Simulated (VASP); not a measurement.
Wanted: the native input for a VASP 6.6.1 run.

```
Task                   : band structure
Functional             : LDA
Potentials or basis    : VASP PAW PBE potentials, release 64 (Lu, Zn)
Cutoff                 : 520 eV
k mesh                 : 6 × 6 × 6
Occupations            : fermi-dirac, width 0.05 eV
Spin                   : spin-orbit coupling, no magnetisation
Further INCAR settings : ALGO = Normal; EDIFF = 1e-06
```

LuZn:

```
Lu Zn
1.0
     3.49100    0.00000    0.00000
     0.00000    3.49100    0.00000
     0.00000    0.00000    3.49100
Lu Zn
1 1
Cartesian
  0.0000 0.0000 0.0000
  1.7455 1.7455 1.7455
```

One way to write it, as run:

POSCAR

```
LuZn
1.0
    3.4910000000      0.0000000000      0.0000000000
    0.0000000000      3.4910000000      0.0000000000
    0.0000000000      0.0000000000      3.4910000000
Lu Zn
1 1
Direct
    0.0000000000      0.0000000000      0.0000000000
    0.5000000000      0.5000000000      0.5000000000
```

INCAR.step1

```
SYSTEM = LuZn
PREC = Accurate ; ENCUT = 520
EDIFF = 1E-6 ; ISMEAR = -1
SIGMA = 0.05 ; LREAL = .False.
LASPH = .True. ; NELM = 80
ALGO = Normal ; ISIF = 2
LWAVE = .False. ; LCHARG = .True.
LNONCOLLINEAR = .True. ; MAGMOM = 0 0 0 0 0 0
LORBIT = 11 ; LSORBIT = .True.
GGA_COMPAT = .False. ; GGA = CA
```

KPOINTS.step1

```
Automatic mesh
0
Gamma
  6 6 6
  0 0 0
```

INCAR.step2

```
SYSTEM = LuZn
PREC = Accurate ; ENCUT = 520
EDIFF = 1E-6 ; ISMEAR = 0
SIGMA = 0.05 ; LREAL = .False.
LASPH = .True. ; NELM = 80
ALGO = Normal ; ISIF = 2
LWAVE = .False. ; LCHARG = .False.
LNONCOLLINEAR = .True. ; MAGMOM = 0 0 0 0 0 0
LORBIT = 11 ; LSORBIT = .True.
GGA_COMPAT = .False. ; GGA = CA
ICHARG = 11
```

KPOINTS.step2

```
path GXMGRX,MR
20
line-mode
reciprocal
 0.0000000000  0.0000000000  0.0000000000  G
 0.0000000000  0.5000000000  0.0000000000  X

 0.0000000000  0.5000000000  0.0000000000  X
 0.5000000000  0.5000000000  0.0000000000  M

 0.5000000000  0.5000000000  0.0000000000  M
 0.0000000000  0.0000000000  0.0000000000  G

 0.0000000000  0.0000000000  0.0000000000  G
 0.5000000000  0.5000000000  0.5000000000  R

 0.5000000000  0.5000000000  0.5000000000  R
 0.0000000000  0.5000000000  0.0000000000  X

 0.5000000000  0.5000000000  0.0000000000  M
 0.5000000000  0.5000000000  0.5000000000  R
```

Potentials or basis: VASP PAW PBE potentials, release 64 (Lu, Zn).

The run is started by

```console
$ cat potpaw_PBE.64/Lu/POTCAR potpaw_PBE.64/Zn/POTCAR > POTCAR
$ cp INCAR.step1 INCAR
$ cp KPOINTS.step1 KPOINTS
$ mpirun -np 1 vasp_ncl > vasp.out
$ cp INCAR.step2 INCAR
$ cp KPOINTS.step2 KPOINTS
$ mpirun -np 1 vasp_ncl > vasp.out
```

Run time: 6 min on 1 thread of Intel(R) Xeon(R) Platinum 8259CL CPU @ 2.50GHz (Skylake/Cascade Lake), on a shared host, peak memory 0.45 GiB.
